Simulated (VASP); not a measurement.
A run of VASP 6.6.1 is set up as follows.

File INCAR:

```
ALGO = Fast
EDIFF = 1E-6
ENCUT = 520
GGA = PE
ISIF = 2
ISMEAR = 1
LASPH = True
LCHARG = True
LELF = True
LREAL = Auto
LVHAR = True
LWAVE = False
NBANDS = 87
NELM = 100
PREC = Accurate
SIGMA = 0.15
```

File KPOINTS:

```
k-points
0
Gamma
  2 2 2
```

Contents of POSCAR:

```
Zr7Os8
1.0
    6.6000400000      0.0000000000      0.0000000000
    0.0000000000      6.6000400000      0.0000000000
    0.0000000000      0.0000000000      6.6000400000
Zr Os
7 8
Direct
    0.2486203114      0.2502528773      0.2502549985
   -0.0006433294      0.2502612105      0.7502504530
    0.2681424658      0.7502559075      0.2502512106
    0.2486236447      0.7502519682      0.7502522712
    0.7500884843      0.2502484833      0.2502566651
    0.7305749662      0.7502495439      0.2502566651
    0.7500916661      0.7502469682      0.7502577257
   -0.0006489355     -0.0255301483      0.0260339331
   -0.0006469658     -0.0255360574      0.4744722759
   -0.0006452991      0.5260355998      0.0260436300
   -0.0006428749      0.5260365089      0.4744672760
    0.4993574281      0.0086485839     -0.0081463143
    0.4993589433      0.0086467658      0.5086541900
    0.4993613675      0.4918503524     -0.0081402537
    0.4993624281      0.4918527766      0.5086516142
```

Potentials or basis: VASP PAW PBE potentials, release 64 (Zr_sv, Os).

Command:

```sh
$ cat potpaw_PBE.64/Zr_sv/POTCAR potpaw_PBE.64/Os/POTCAR > POTCAR
$ mpirun -np 1 vasp_std > vasp.out
```

Q: Estimate the pressure.

A: -4.5 GPa.

Q: What does it give for the largest force?

A: 0.053 eV/Å.

Stress tensor (GPa, compression positive):
```
-9.53  0.00  0.00
 0.00 -2.06  0.00
 0.00  0.00 -2.06
```

Caveat: the k mesh is coarse (spacing up to 0.48 Å⁻¹), so the values aren't converged. The run has no spin-orbit coupling, so splittings on Os are missing.

The PBE single point behind this (15 atoms in its input) needed 5.6 min (wall time) on one MPI rank of Intel Xeon 6975P-C (Granite Rapids). The host was shared with other jobs, which can slow a run.
